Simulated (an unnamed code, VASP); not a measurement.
# Cross-check of SnS between VASP and the unnamed code

One calculation is typed for both programs; each brings its own data sets. How far apart do they land? Of the first pair: The structure shown is the start of the unnamed-code relaxation below; VASP solves that cell, so the two are compared at the walk's first step.

Calculated with the unnamed code; plane waves, with VASP 6.6.1 beside it; PBEsol with D3(BJ).

## Step 1: The starting structure

Symmetry: Pnma, No. 62, orthorhombic system. Conventional cell: a = 10.587 Å, b = 3.854 Å, c = 3.910 Å, α = 90.00°, β = 90.00°, γ = 90.00°. Nearest to S lie 5 Sn at 2.55 to 2.85 Å. Nearest to Sn lie 5 S at 2.55 to 2.85 Å. Farther neighbours and most contacts between anions are not listed.

## Step 2: unnamed code: relaxation, PBEsol with D3(BJ)

The unnamed code runs on its PAW soft_1 files.

The two programs are compared at the cell with which this relaxation starts, whose forces are those of its first step.

input.yaml

```yaml
crystal:
  lattice:
    - [10.5867182188, 0.0, 0.0]
    - [0.0, 3.8544707708, 0.0]
    - [0.0, 0.0, 3.9095196771]
  atoms:
    - { symbol: S, position: [0.8577484135, 0.25, 0.4850608326] }
    - { symbol: S, position: [0.6422515865, 0.75, 0.9850608326] }
    - { symbol: S, position: [0.3577484135, 0.25, 0.0149391674] }
    - { symbol: S, position: [0.1422515865, 0.75, 0.5149391674] }
    - { symbol: Sn, position: [0.1169401261, 0.25, 0.0474692557] }
    - { symbol: Sn, position: [0.3830598739, 0.75, 0.5474692557] }
    - { symbol: Sn, position: [0.6169401261, 0.25, 0.4525307443] }
    - { symbol: Sn, position: [0.8830598739, 0.75, 0.9525307443] }
kpoints:
  mp_grid: { grid: [4, 8, 8] }
hamiltonian:
  xc: pbesol
  dispersion: d3bj
  pseudopotentials: { kind: paw, paw: { folder: soft_1 }, xc_functional: pbe }
scf:
  occupations: { method: gaussian, width: 0.02 }
output:
  forces: true
  stress: true
  eigenvalues: true
relax:
  adjacent_minimum: "off"
  f_tol: 0.001
  max_steps: 60
  cell: { stress_tol: 0.01, fix: [volume] }
```

Launch:

```
$ dft run input.yaml --threads 4 --pin off --max-ram 16384MiB --backend cpu --events-out ev --progress --plain --runs-dir out
```

Numbers of over 12 decimals in the logs are rounded to 6 here.

Log:

```text
Engine: dft, x86_64-unknown-linux-gnu
Pseudopotentials: kind: paw
Pseudopotential: S, paw, valence charge 6, recommended cutoff 420 eV (normal), soft_1/S.paw
Pseudopotential: Sn, paw, valence charge 14, recommended cutoff 420 eV (normal), soft_1/Sn.paw
Functional definition: PBEsol
  exchange = pbesol_x
  correlation = pbesol_c
Crystal: 8 atoms, lattice volume = 159.533 Å³
Basis set: ecut = 420 eV, 3115 PW (Γ), exchange–correlation on 144×54×54 points (8 copies of the dense FFT grid, shifted against one another)
Bands: 48, of which v1, the nominal top of the filled ones, is band 40 counted from 1 (39 counted from 0)
Symmetry: 8 space group operations
Space group: Pnma (ITA 62), of the structure as read, at distance tolerance 5.4e-5 Å
k-points: 75 of 256
Non-local potential: S, projectors of the file, l = 0: 2, l = 1: 2, l = 2: 1
Non-local potential: Sn, projectors of the file, l = 0: 2, l = 1: 2, l = 2: 2, l = 3: 1
PAW form: soft (Blöchl's): semilocal exchange-correlation on the pseudo side does not see the compensation charge
PAW frozen core: S, regenerated for the run's functional, and the local potential with it (the file was generated under x = pbe(κ = 0.804, μ = 0.219515), c = pbe(β = 0.066725))
PAW frozen core: Sn, regenerated for the run's functional, and the local potential with it (the file was generated under x = pbe(κ = 0.804, μ = 0.219515), c = pbe(β = 0.066725))
PAW one-centre angular grid: S, 110 points (default); XC on 64 Gauss nodes
PAW one-centre angular grid: Sn, 590 points (default); XC on 64 Gauss nodes
Initial density: superposition of atomic densities (chi_scale 0.1, normalization cell, long waves kept (reshape's long-wave potential 0.01 eV rms))
Initial wavefunctions: pseudopotential atomic-orbital guess
Functional: x = pbesol(κ = 0.804, μ = 0.123457), c = pbesol(β = 0.046)
SCF iter   1: F=—  HF=-27345.376147 eV  |F-HF|=—  |Δ(HF+E_count)|=         —  Δρ=2.24e-2  dr2=9.84e-1  ethr=3.10e-3  ⟨swp⟩=8.1  Hψ=15572  notcnv=0
preconditioner: auto → Kerker (q_TF=auto, 2.432 Å⁻¹)  [metal: Δε(μ)=0.000 eV  Ē_g=16.743 eV  σ=0.020 eV  W_gap=0.00  n_scr=48 (ndim 8)  ℏωp=26.3 eV  f_vac=0.000  D(μ)=0.44/eV (n_scr^D=2)]
SCF iter   2: F=—  HF=-27345.212111 eV  |F-HF|=—  |Δ(HF+E_count)|=   1.64e-1  Δρ=1.34e-2  dr2=3.77e-1  ethr=1.23e-3  ⟨swp⟩=2.0  Hψ=4568  notcnv=0  defer=207
preconditioner: auto → Resta (q_TF=auto, 2.432 Å⁻¹)  ε∞=3.5  [insulator: Δε(μ)=0.125 eV  Ē_g=16.695 eV  σ=0.020 eV  W_gap=0.61  n_scr=48 (ndim 8)  ℏωp=26.3 eV  f_vac=0.000  D(μ)=0.63/eV (n_scr^D=2)  ε∞_Penn≈3.5]
SCF iter   3: F=—  HF=-27345.135334 eV  |F-HF|=—  |Δ(HF+E_count)|=   7.68e-2  Δρ=2.51e-3  dr2=9.93e-3  ethr=4.71e-4  ⟨swp⟩=3.9  Hψ=7062  notcnv=0  defer=225
SCF iter   4: F=—  HF=-27345.133746 eV  |F-HF|=—  |Δ(HF+E_count)|=   1.59e-3  Δρ=7.73e-4  dr2=1.45e-3  ethr=1.24e-5  ⟨swp⟩=2.0  Hψ=6752  notcnv=0  defer=225
SCF iter   5: F=—  HF=-27345.133629 eV  |F-HF|=—  |Δ(HF+E_count)|=   1.18e-4  Δρ=2.19e-4  dr2=7.83e-5  ethr=1.82e-6  ⟨swp⟩=3.0  Hψ=6472  notcnv=0  defer=225
SCF iter   6: F=—  HF=-27345.133670 eV  |F-HF|=—  |Δ(HF+E_count)|=   4.13e-5  Δρ=7.70e-5  dr2=1.09e-5  ethr=9.79e-8  ⟨swp⟩=2.0  Hψ=4746  notcnv=0  defer=225
SCF iter   7: F=—  HF=-27345.133669 eV  |F-HF|=—  |Δ(HF+E_count)|=   6.44e-7  Δρ=1.55e-5  dr2=4.24e-7  ethr=1.36e-8  ⟨swp⟩=3.0  Hψ=7067  notcnv=0  defer=225
SCF iter   8: F=-27345.133669 eV  HF=-27345.133669 eV  |F-HF|=4.46e-9  |Δ(HF+E_count)|=   2.25e-8  Δρ=3.69e-6  dr2=2.47e-8  ethr=1.25e-10  ⟨swp⟩=13.0  Hψ=17631  notcnv=0
SCF 1 converged in 8 iterations: F = -27345.133669 eV  dr2 = 2.47e-8
  greatest PAW one-centre occupation: 0.993 electrons in one spin orbital (limit 2), on the Sn atom at site 6 (counted from 0), in its partial waves of l = 2
relax step   1: F+E_penalty+E_count = -27345.13366929 eV  Δ(F+E_penalty+E_count) = +0.000e0 eV  max|allowed force component| = 1.022e-1 eV/Å  Δτ_max = 0.0000 Å  P = +7.117 GPa  Ω = 159.533 Å³  fix = [volume]  reactions: volume +7.117 GPa  (8 SCF iters, dr2 threshold 1.00e-7 eV, accepted)
[...]
relax step  10: F+E_penalty+E_count = -27345.13808485 eV  Δ(F+E_penalty+E_count) = +1.019e-6 eV  max|allowed force component| = 3.117e-3 eV/Å  Δτ_max = 0.0037 Å  P = +6.713 GPa  Ω = 159.533 Å³  energy of the carried Pulay correction = -3.554e-18 eV  fix = [volume]  (6 SCF iters, dr2 threshold 3.15e-10 eV, rejected (line search))
[...]
relax step  11: F+E_penalty+E_count = -27345.13808802 eV  Δ(F+E_penalty+E_count) = -2.153e-6 eV  max|allowed force component| = 3.081e-4 eV/Å  Δτ_max = 0.0018 Å  P = +6.722 GPa  Ω = 159.533 Å³  energy of the carried Pulay correction = -1.421e-17 eV  fix = [volume]  reactions: volume +6.722 GPa  (7 SCF iters, accepted)
[...]
relax step  12: F+E_penalty+E_count = -27345.13808473 eV  Δ(F+E_penalty+E_count) = +3.286e-6 eV  max|allowed force component| = 3.083e-4 eV/Å  Δτ_max = 0.0000 Å  P = +6.722 GPa  Ω = 159.533 Å³  fix = [volume]  reactions: volume +6.722 GPa  stress off target by 2.93e-3 GPa on what of the cell is left free  SCF on the basis re-selected at this cell (its energy is not comparable with the rows above)  (8 SCF iters)
basis re-selected at this cell: Δ(F+E_penalty+E_count) = +3.286e-6 eV, ΔP = -0.000 GPa vs the last step (what re-selecting the basis moved, of the pressure what is left beyond the Pulay correction that the steps carried, after the strain that the cell walked since its last selection, with what the two solves' SCF thresholds leave and, on support functions, any second-order correction that the steps lacked; it is no m [...]
SCF converged after 8 iterations
Free energy (F): -27345.138085 eV
Harris-Foulkes:  -27345.138085 eV  (|F-HF|=1.09e-11)
Internal energy: -27345.137997 eV  (E = F + TS)
E sigma→0 (E₀):  -27345.138041 eV
Entropy (-TS):   -0.000088 eV (-0.011 meV/atom)
Fermi energy:    11.553762 eV
--- Per-component energies (eV) ---
  E_band       = -202.085333
  E_kinetic    = 1104.872385
  E_local      = -4278.166393  (includes V_loc(G=0)·N_el)
  E_nonlocal   = 729.831074
  E_hartree    = 2115.217884
  E_xc         = -859.120232
  E_vxc        = -662.322322  (∫ρ·V_xc dr)
  E_paw        = -19549.278137  (= ΣΔE_a)
  E_vpaw       = -1326.737055  (= ΣTr[D̂ρ^β])
  E_aug_tail   = 0.001171  (compensation charges beyond the density's cutoff)
  E_ewald      = -6606.895583
  E_disp       = -2.987322  (pairwise vdW)
  E_core_change = 1.387156  (= ΣΔE_core)
  E_smearing   = -0.000088  (= −TS)
  E_closure    = -0.000000  (closes the sum)
  Σ components = -27345.138085   (vs F -27345.138085, Δ=0.00e0)
--- Forces (eV/Å), atoms counted from 1 ---
  atom   1  S     -0.00005909     0.00000000    -0.00030506
  atom   2  S      0.00005909     0.00000000    -0.00030506
  atom   3  S     -0.00005909     0.00000000     0.00030506
  atom   4  S      0.00005909     0.00000000     0.00030506
  atom   5  Sn    -0.00030828     0.00000000    -0.00015733
  atom   6  Sn     0.00030828     0.00000000    -0.00015733
  atom   7  Sn    -0.00030828     0.00000000     0.00015733
  atom   8  Sn     0.00030828     0.00000000     0.00015733
  max |Σ_I F_I| component: 0.00e0 eV/Å
--- Stress (GPa, compression-positive) ---
        6.724591       0.000000       0.000000
        0.000000       6.720606       0.000000
        0.000000       0.000000       6.719777
  P = ⅓ Tr σ = 6.7217 GPa (67.217 kbar)
--- Band table (eV; the first three rows and the last of 75) ---
  k-point 0: bands = [... 36 lower, 8.7739, 9.6683, 10.1898, 10.2771, 11.3379, 14.2178, 14.4337, 15.0513, ... 4 higher]
  k-point 1: bands = [... 36 lower, 8.8888, 10.1108, 10.1308, 10.2767, 11.3921, 14.0495, 14.3781, 14.6168, ... 4 higher]
  k-point 2: bands = [... 36 lower, 9.6546, 10.2593, 10.3482, 10.9197, 11.9106, 12.7014, 13.1375, 13.9868, ... 4 higher]
  k-point 74: bands = [... 36 lower, 9.0551, 9.0551, 9.0551, 9.0551, 13.4678, 13.4678, 13.4678, 13.4678, ... 4 higher]
--- Relaxed structure (11 steps of the walk, 9 accepted, 1 SCFs on fresh bases) ---
  F+E_penalty+E_count = -27345.13808473 eV   max|allowed force component| = 3.083e-4 eV/Å   (the final SCF, on the basis selected at the relaxed cell)
  cell:  # Å, volume = 159.5326 Å³
    - [10.599210, 0.0, 0.0]
    - [0.0, 3.859115, 0.0]
    - [0.0, 0.0, 3.900213]
  atoms:
    - { symbol: S, position: [0.858470, 0.25, 0.491890] }
    - { symbol: S, position: [0.641530, 0.750000, 0.991890] }
    - { symbol: S, position: [0.358470, 0.25, 0.00810959] }
    - { symbol: S, position: [0.141530, 0.750000, 0.508110] }
    - { symbol: Sn, position: [0.117056, 0.25, 0.024760] }
    - { symbol: Sn, position: [0.382944, 0.750000, 0.524760] }
    - { symbol: Sn, position: [0.617056, 0.25, 0.475240] }
    - { symbol: Sn, position: [0.882944, 0.750000, 0.975240] }
```

Run time: 29 s. Hardware: 4 threads of AMD EPYC 9R45 (Zen 5), shared host; peak memory 0.83 GiB.

## Step 3: VASP: single point, PBEsol with D3(BJ), start cell, pair 1

The same cell, functional, mesh and smearing now go to VASP, with its own data sets.

Lines of VASP's logs that name or quote its potential files are left out.

INCAR

```
SYSTEM = SnS
PREC = Accurate
ENCUT = 400
EDIFF = 1E-06
NELM = 120
ISMEAR = 0
SIGMA = 0.02
LREAL = .FALSE.
ALGO = Normal
GGA = PS
IVDW = 12
NBANDS = 49
LORBIT = 11
LWAVE = .FALSE.
LCHARG = .FALSE.
ISIF = 2
LASPH = .TRUE.
GGA_COMPAT = .FALSE.
KPAR = 2
```

POSCAR

```
SnS
1.0
   10.5867180000      0.0000000000      0.0000000000
    0.0000000000      3.8544710000      0.0000000000
    0.0000000000      0.0000000000      3.9095200000
S Sn
4 4
Direct
    0.8577484542      0.2500000649      0.4850608259
    0.6422516402      0.7499999351      0.9850608259
    0.3577484542      0.2500000649      0.0149391741
    0.1422515458      0.7499999351      0.5149391741
    0.1169401131      0.2500000649      0.0474692545
    0.3830598869      0.7499999351      0.5474692545
    0.6169401131      0.2500000649      0.4525307455
    0.8830598869      0.7499999351      0.9525307455
```

KPOINTS

```
Automatic mesh
0
Gamma
4 8 8
0 0 0
```

The projector-augmented-wave data sets are S and Sn_d (PBE family, release 64).

Launch:

```
$ mpirun -np 2 vasp_std
```

Log:

```text
[banner, memory and clock lines left out]
running    2 mpi-ranks, on    1 nodes
 distrk:  each k-point on    1 cores,    2 groups
 distr:  one band on    1 cores,    1 groups

 POSCAR found type information on POSCAR S Sn
 POSCAR found :  2 types and       8 ions
|                                                                             |
|               ----> ADVICE to this user running VASP <----                  |
|                                                                             |
|     You enforced a specific xc type in the INCAR file but a different       |
|     [... a line on the potential file left out ...]
|     I HOPE YOU KNOW WHAT YOU ARE DOING!                                     |
|                                                                             |

 LDA part: xc-table for (Slater+PW92), standard interpolation
 POSCAR, INCAR and KPOINTS ok, starting setup
 FFT: planning ... GRIDC
 FFT: planning ... GRID_SOFT
 FFT: planning ... GRID
 WAVECAR not read
 entering main loop
       N       E                     dE             d eps       ncg     rms          rms(c)
DAV:   1     0.840450795077E+03    0.84045E+03   -0.31936E+04  7903   0.201E+03
DAV:   2     0.109425629340E+03   -0.73103E+03   -0.70687E+03  7366   0.580E+02
DAV:   3    -0.285304391353E+02   -0.13796E+03   -0.13136E+03  8558   0.202E+02
DAV:   4    -0.381948885713E+02   -0.96644E+01   -0.94667E+01  8824   0.546E+01
DAV:   5    -0.385603172857E+02   -0.36543E+00   -0.36436E+00  8982   0.107E+01    0.148E+01
DAV:   6    -0.377071076573E+02    0.85321E+00   -0.16750E+00 10309   0.781E+00    0.946E+00
DAV:   7    -0.376865521003E+02    0.20556E-01   -0.91021E-01 10607   0.428E+00    0.140E+00
DAV:   8    -0.376574923020E+02    0.29060E-01   -0.18720E-01 10068   0.280E+00    0.577E-01
DAV:   9    -0.376582462545E+02   -0.75395E-03   -0.15075E-02  8747   0.661E-01    0.182E-01
DAV:  10    -0.376582705781E+02   -0.24324E-04   -0.89638E-04 10164   0.179E-01    0.600E-02
DAV:  11    -0.376582903490E+02   -0.19771E-04   -0.11578E-04 10100   0.585E-02    0.245E-02
DAV:  12    -0.376582893344E+02    0.10147E-05   -0.31858E-05 10053   0.330E-02    0.741E-03
DAV:  13    -0.376582889606E+02    0.37375E-06   -0.30761E-06  7000   0.105E-02
   1 F= -.40644506E+02 E0= -.40644448E+02  d E =-.115277E-03
```

Hardware: 2 MPI ranks of Intel Xeon Platinum 8488C (Sapphire Rapids), shared host.

[end of part 1 of 2]

[Lines on the potential files, build, host, timing and source positions are cut from VASP's logs without a mark.]

[Logs are printed without paths, hosts, clocks, repeated set-up lines and the standing remarks that a program may print on its own settings, such as how far it seeks lower states.]

[Hosts, paths, dates, database ids (printed as entryN), source tags and the programs' standing remarks are cut or masked in the printed files.]

[VASP runs that did not converge can be left out without a line of their own.]
